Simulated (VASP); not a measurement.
# Na4LiW8O26 (a cell with a defect) (Li_i hop between voids (3.7 A)) in VASP: a series of runs, part 2 of 2

VASP 6.6.1. The steps go on from the part before.

### 3 Single point, LDA

File INCAR:

```
PREC = Accurate
ENCUT = 520
EDIFF = 1E-7
ISMEAR = 0
SIGMA = 0.01
LREAL = Auto
LASPH = True
NELM = 60
ALGO = Normal
ISIF = 2
LWAVE = False
LCHARG = False
NBANDS = 174
NELECT = 298.0
```

File KPOINTS:

```
Automatic mesh
0
Gamma
  1 1 1
  0.25 0.25 0.25
```

File POSCAR:

```
Na4LiW8O26
1.0
    7.6061955400     -0.0004700500      0.0115955600
   -0.0588766700      8.2111294800      0.0499971800
   -1.8699953900     -0.7827419400      8.0415861000
Na W O Li
4 8 26 1
Direct
    0.3555278304      0.6833822641      0.4199993916
    0.1434716748      0.3251816016      0.5710142434
    0.8505437947      0.6828596455      0.4267411141
    0.6482782160      0.3260585710      0.5652915713
    0.4826519803      0.6408703442      0.8237817251
    0.0183486973      0.3667718947      0.1699038796
    0.4369162183      0.0325504252      0.7835039262
    0.0593676701      0.9695537729      0.2029962278
    0.9808127524      0.6405192433      0.8245570822
    0.5240220893      0.3683559182      0.1698335249
    0.9288774935      0.0322734610      0.7924718437
    0.5659622288      0.9711739561      0.1941790304
    0.4811205674      0.8496679294      0.9887476225
    0.3020046822      0.9916405185      0.2008551344
    0.2145993782      0.6518899444      0.8187933151
    0.2854064077      0.3492800133      0.1678129812
    0.0154299473      0.5060027228      0.0001221615
    0.4327283249      0.5032699418      0.6462707892
    0.0698046464      0.5046472253      0.3464435502
    0.4185353313      0.1675828434      0.6324570944
    0.0592907857      0.1836449636      0.3074087287
    0.1960049179      0.0204328673      0.7906306727
    0.0174036421      0.1580734682     -0.0004873457
    0.0814975840      0.8356224410      0.3549698018
    0.4375680093      0.8226390707      0.6794196384
    1.0140148559      0.8509715479      0.9924815395
    0.7976855369      0.9767149312      0.1704199122
    0.7233946192      0.6568625725      0.8591229979
    0.7763012149      0.3537570160      0.1329285649
    0.4851710733      0.5023616572     -0.0069108875
    0.9042041746      0.4996076572      0.6527478792
    0.5923668961      0.5103111728      0.3409088730
    0.9031332862      0.1657998986      0.6395810568
    0.5886949419      0.1859807423      0.3025252991
    0.7002503504      0.0300860848      0.8213467970
    0.4825421792      0.1563038826     -0.0041794118
    0.5923828109      0.8390594074      0.3481658159
    0.9116466513      0.8214897660      0.6850627111
    0.2525947599      0.1015286826      1.0116353631
```

Potentials or basis: VASP PAW LDA potentials, release 64 (Na_pv, W_sv, O, Li_sv).

The run is started by

```bash
$ cat potpaw_LDA.64/Na_pv/POTCAR potpaw_LDA.64/W_sv/POTCAR potpaw_LDA.64/O/POTCAR potpaw_LDA.64/Li_sv/POTCAR > POTCAR
$ mpirun -np 1 vasp_std > vasp.out
```

It took 1.7 min on 1 thread of Intel Xeon 6975P-C (Granite Rapids), shared host; peak memory 0.44 GiB.

The run converged. Its results:

| Property | Result |
| --- | --- |
| Free energy | -356.4636 eV |
| Largest force | 0.699 eV/Å |

Forces on the atoms (eV/Å):
```
Na  -0.009 -0.017  0.001
Na   0.008 -0.011 -0.006
Na   0.005  0.001 -0.011
Na  -0.005 -0.029  0.013
W   -0.289  0.265  0.264
W    0.277 -0.290 -0.301
W    0.063 -0.301  0.328
W   -0.075  0.302 -0.318
W   -0.235  0.279  0.302
W    0.216 -0.290 -0.314
W    0.195 -0.314  0.311
W   -0.187  0.314 -0.283
O    0.040 -0.150 -0.229
O    0.183  0.046 -0.102
O    0.352  0.005  0.002
O   -0.290 -0.087 -0.048
O    0.027 -0.036  0.031
O   -0.032 -0.380 -0.487
O    0.055  0.355  0.508
O    0.020  0.407 -0.444
O   -0.004  0.073  0.251
O   -0.225 -0.035  0.117
O   -0.051  0.106  0.160
O    0.003 -0.478  0.432
O    0.005 -0.182 -0.281
O   -0.070 -0.142 -0.214
O    0.179  0.017 -0.013
O    0.356 -0.020  0.031
O   -0.304  0.011 -0.024
O   -0.024 -0.015  0.013
O   -0.062 -0.378 -0.464
O    0.023  0.373  0.505
O    0.047  0.428 -0.463
O    0.005  0.062  0.261
O   -0.218 -0.055  0.031
O    0.073  0.117  0.175
O   -0.066 -0.473  0.440
O    0.022 -0.168 -0.293
Li  -0.007  0.689  0.118
```

Levels at points of the mesh, in eV from the Fermi level:
```
           k point  band 147  band 148  band 149  band 150  band 151  band 152
(0.25, 0.25, 0.25)     -0.49     -0.36     -0.20      2.05      2.66      3.15
```

Caveat: the k points lie up to 0.85 Å⁻¹ apart; the cell carries a net charge on a neutralising background, which shifts energy and pressure; the cell is charged against a uniform background, so pressure and absolute levels hang on convention; spin-orbit coupling is left out, which moves the levels of the heavy elements.

### 4 Single point, LDA

File INCAR:

```
SYSTEM = Na4LiW8O26
  ALGO = Normal
  EDIFF = 1E-6
  ENCUT = 520
  ISIF = 2
  ISMEAR = 0
  LASPH = .True.
  LCHARG = .False.
  LREAL = Auto
  LWAVE = .False.
  NBANDS = 174
  NELECT = 298.0
  NELM = 80
  PREC = Accurate
  SIGMA = 0.01
```

KPOINTS is that of step 3.

File POSCAR:

```
Na4LiW8O26
1.0
    7.6061955400     -0.0004700500      0.0115955600
   -0.0588766700      8.2111294800      0.0499971800
   -1.8699953900     -0.7827419400      8.0415861000
Na W O Li
4 8 26 1
Direct
    0.3545041177      0.6822059102      0.4176452149
    0.1424480725      0.3239168982      0.5687157044
    0.8493724997      0.6812978365      0.4232640225
    0.6472242681      0.3243927498      0.5619357044
    0.4793919232      0.6403695770      0.8186276224
    0.0151375554      0.3664299013      0.1648132586
    0.4385768748      0.0374962303      0.7856462234
    0.0610593469      0.9745422107      0.2050312712
    0.9737258924      0.6387874003      0.8186099673
    0.5169385704      0.3667337027      0.1639837142
    0.9319999896      0.0360107969      0.7943821555
    0.5690660028      0.9749137586      0.1960168557
    0.4805480117      0.8489282303      0.9891238694
    0.3018604706      0.9866334386      0.1978021312
    0.2123211468      0.6577921215      0.8205686272
    0.2831566668      0.3553097058      0.1696675431
    0.0125646731      0.5047867849     -0.0047068588
    0.4279146598      0.5026141533      0.6419686036
    0.0651232918      0.5041028601      0.3422599849
    0.4161731037      0.1715290004      0.6337314816
    0.0602870764      0.1845374894      0.3089918522
    0.1959462404      0.0153726323      0.7878657552
    0.0166326546      0.1575127173     -0.0001168994
    0.0793526231      0.8396544905      0.3561856417
    0.4384734725      0.8234805309      0.6810739675
    1.0152211610      0.8506975897      0.9927497340
    0.7976573350      0.9770640286      0.1671883200
    0.7214250513      0.6534056209      0.8555425694
    0.7743637135      0.3504915708      0.1294292215
    0.4822904318      0.5010916183     -0.0117440259
    0.9053731187      0.4969084442      0.6474752127
    0.5934718164      0.5077374727      0.3357162240
    0.9057078159      0.1682438415      0.6405230298
    0.5861412266      0.1857394596      0.3034157546
    0.7002105278      0.0305422530      0.8180592185
    0.4838225479      0.1560893659     -0.0038332266
    0.5947435836      0.8415393532      0.3490537794
    0.9090320034      0.8212214975      0.6859933398
    0.2451794598     -0.0949210704      0.9769037718
```

The run is started by

```bash
$ cat potpaw_LDA.64/Na_pv/POTCAR potpaw_LDA.64/W_sv/POTCAR potpaw_LDA.64/O/POTCAR potpaw_LDA.64/Li_sv/POTCAR > POTCAR
$ mpirun -np 1 vasp_std > vasp.out
```

Wall time 1.9 min (1 thread of Intel Xeon 6975P-C (Granite Rapids), shared host); peak memory 0.44 GiB.

The run converged. Its results:

```yaml
Free_energy: -356.4680 eV
Largest_force: 0.697 eV/Å
```

Forces in eV/Å, atoms in the order of the input:
```
Na  -0.009  0.010  0.004
Na   0.009  0.016 -0.007
Na   0.008  0.027 -0.014
Na  -0.005 -0.005  0.007
W   -0.267  0.287  0.282
W    0.286 -0.280 -0.274
W    0.071 -0.285  0.310
W   -0.074  0.324 -0.337
W   -0.231  0.292  0.311
W    0.241 -0.293 -0.304
W    0.193 -0.306  0.297
W   -0.194  0.329 -0.304
O    0.044 -0.111 -0.173
O    0.227  0.033 -0.110
O    0.291  0.095  0.050
O   -0.353 -0.002  0.000
O    0.024  0.005  0.004
O   -0.053 -0.359 -0.509
O    0.033  0.373  0.485
O   -0.001  0.475 -0.425
O   -0.005  0.187  0.291
O   -0.201 -0.050  0.105
O   -0.038  0.137  0.210
O   -0.016 -0.411  0.450
O    0.002 -0.066 -0.242
O   -0.067 -0.109 -0.163
O    0.222  0.055 -0.022
O    0.307 -0.012  0.026
O   -0.350  0.017 -0.029
O   -0.029  0.024 -0.027
O   -0.025 -0.375 -0.505
O    0.060  0.376  0.467
O    0.061  0.479 -0.447
O   -0.017  0.167  0.296
O   -0.185 -0.019  0.007
O    0.077  0.141  0.220
O   -0.049 -0.423  0.460
O   -0.002 -0.060 -0.262
Li   0.014 -0.685 -0.129
```

Levels at points of the mesh, in eV from the Fermi level:
```tsv
k point	band 146	band 147	band 148	band 149	band 150	band 151	band 152	band 153
(0.25, 0.25, 0.25)	-0.68	-0.49	-0.36	-0.19	2.05	2.66	3.15	3.19
```

Caveat: the k points lie up to 0.85 Å⁻¹ apart; the cell carries a net charge on a neutralising background, which shifts energy and pressure; the cell is charged against a uniform background, so pressure and absolute levels hang on convention; spin-orbit coupling is left out, which moves the levels of the heavy elements.

### 5 Single point, LDA

File INCAR:

```
SYSTEM = Na4LiW8O26
ALGO = Normal
EDIFF = 1E-6
ENCUT = 520
GGA = CA
ISIF = 2
ISMEAR = 0
LASPH = .True.
LCHARG = .False.
LREAL = Auto
LWAVE = .False.
NBANDS = 174
NELECT = 298.0
NELM = 100
PREC = Accurate
SIGMA = 0.01
```

KPOINTS is that of step 4.

File POSCAR:

```
Na4LiW8O26
1.0
    7.6061955400     -0.0004700500      0.0115955600
   -0.0588766700      8.2111294800      0.0499971800
   -1.8699953900     -0.7827419400      8.0415861000
Na W O Li
4 8 26 1
Direct
    0.3510345604      0.6887486606      0.4169872741
    0.1450326127      0.3217672121      0.5661483637
    0.8498854684      0.6862811108      0.4134128442
    0.6449653601      0.3156541585      0.5679521914
    0.4722370685      0.6342512284      0.8117719928
    0.0178698650      0.3702904788      0.1654908985
    0.4360704383      0.0326504260      0.7938119434
    0.0626547169      0.9788044043      0.1983760422
    0.9650543726      0.6317780256      0.8082492003
    0.5176191081      0.3698776595      0.1667421153
    0.9332118866      0.0306485501      0.7965429288
    0.5688911272      0.9782845103      0.1952972837
    0.4949119938      0.8450086031      0.9902426054
    0.2990516095      0.9827625181      0.1790139354
    0.2124345971      0.6516639954      0.8321856232
    0.2787974894      0.3564395928      0.1497908743
   -0.0041685489      0.4974694132     -0.0152263160
    0.4115630883      0.4943468805      0.6381704656
    0.0807485916      0.5148401631      0.3361085842
    0.4030958203      0.1674817904      0.6422630059
    0.0752653839      0.1900006445      0.3069460090
    0.2011952262      0.0059382199      0.8131606194
    0.0007187947      0.1561979023      0.0003715947
    0.0851700224      0.8480424196      0.3537986961
    0.4263362766      0.8184442534      0.6814229705
    1.0021293601      0.8453363086      0.9913865521
    0.8008371553      0.9883754398      0.1785061855
    0.7143447709      0.6443289110      0.8297170559
    0.7793305151      0.3573465162      0.1516249273
    0.4958019521      0.5009526519     -0.0116576904
    0.9144114133      0.4919230360      0.6343417902
    0.5783454003      0.5126263526      0.3390855803
    0.9211869095      0.1651873165      0.6458941504
    0.5728392992      0.1885115758      0.3060915508
    0.6964484406      0.0204039835      0.8026098419
    0.5012948010      0.1569007214     -0.0009639128
    0.5897273380      0.8462870959      0.3495810128
    0.9189709222      0.8169221721      0.6812101673
    0.2460641220     -0.1523618904      0.9761047530
```

The run is started by

```bash
$ cat potpaw_LDA.64/Na_pv/POTCAR potpaw_LDA.64/W_sv/POTCAR potpaw_LDA.64/O/POTCAR potpaw_LDA.64/Li_sv/POTCAR > POTCAR
$ mpirun -np 1 vasp_std > vasp.out
```

Wall time 1.9 min (1 thread of Intel Xeon 6975P-C (Granite Rapids), shared host); peak memory 0.44 GiB.

It converged, with:

```yaml
Free_energy: -356.8090 eV
Largest_force: 0.660 eV/Å
```

Forces in eV/Å, atoms in the order of the input:
```
Na   0.000 -0.003  0.001
Na   0.000  0.002 -0.004
Na   0.000 -0.003  0.003
Na   0.000  0.003 -0.004
W   -0.194  0.286  0.358
W    0.234 -0.310 -0.294
W    0.150 -0.338  0.249
W   -0.121  0.274 -0.320
W   -0.114  0.270  0.381
W    0.249 -0.292 -0.311
W    0.171 -0.360  0.249
W   -0.196  0.284 -0.308
O   -0.016 -0.127 -0.182
O    0.231  0.004 -0.025
O    0.214  0.027  0.030
O   -0.323 -0.021 -0.031
O    0.011  0.005 -0.020
O   -0.039 -0.367 -0.491
O    0.047  0.368  0.461
O    0.007  0.471 -0.462
O   -0.006  0.111  0.278
O   -0.235 -0.041  0.029
O    0.019  0.140  0.212
O   -0.040 -0.443  0.463
O    0.006 -0.028 -0.267
O   -0.011 -0.136 -0.175
O    0.239  0.021 -0.032
O    0.211  0.012  0.028
O   -0.316 -0.018 -0.019
O    0.005 -0.005 -0.004
O   -0.016 -0.370 -0.500
O    0.041  0.362  0.475
O    0.062  0.463 -0.455
O   -0.015  0.091  0.280
O   -0.226 -0.015  0.008
O    0.012  0.138  0.213
O   -0.038 -0.449  0.457
O   -0.003  0.000 -0.269
Li   0.001 -0.006  0.000
```

Levels at points of the mesh, in eV from the Fermi level:
| k point | band 147 | band 148 | band 149 | band 150 | band 151 | band 152 |
| --- | --- | --- | --- | --- | --- | --- |
| (0.25, 0.25, 0.25) | -0.52 | -0.37 | -0.22 | 1.97 | 2.61 | 3.09 |

Caveat: the k points lie up to 0.85 Å⁻¹ apart; the cell carries a net charge on a neutralising background, which shifts energy and pressure; the cell is charged against a uniform background, so pressure and absolute levels hang on convention; spin-orbit coupling is left out, which moves the levels of the heavy elements.
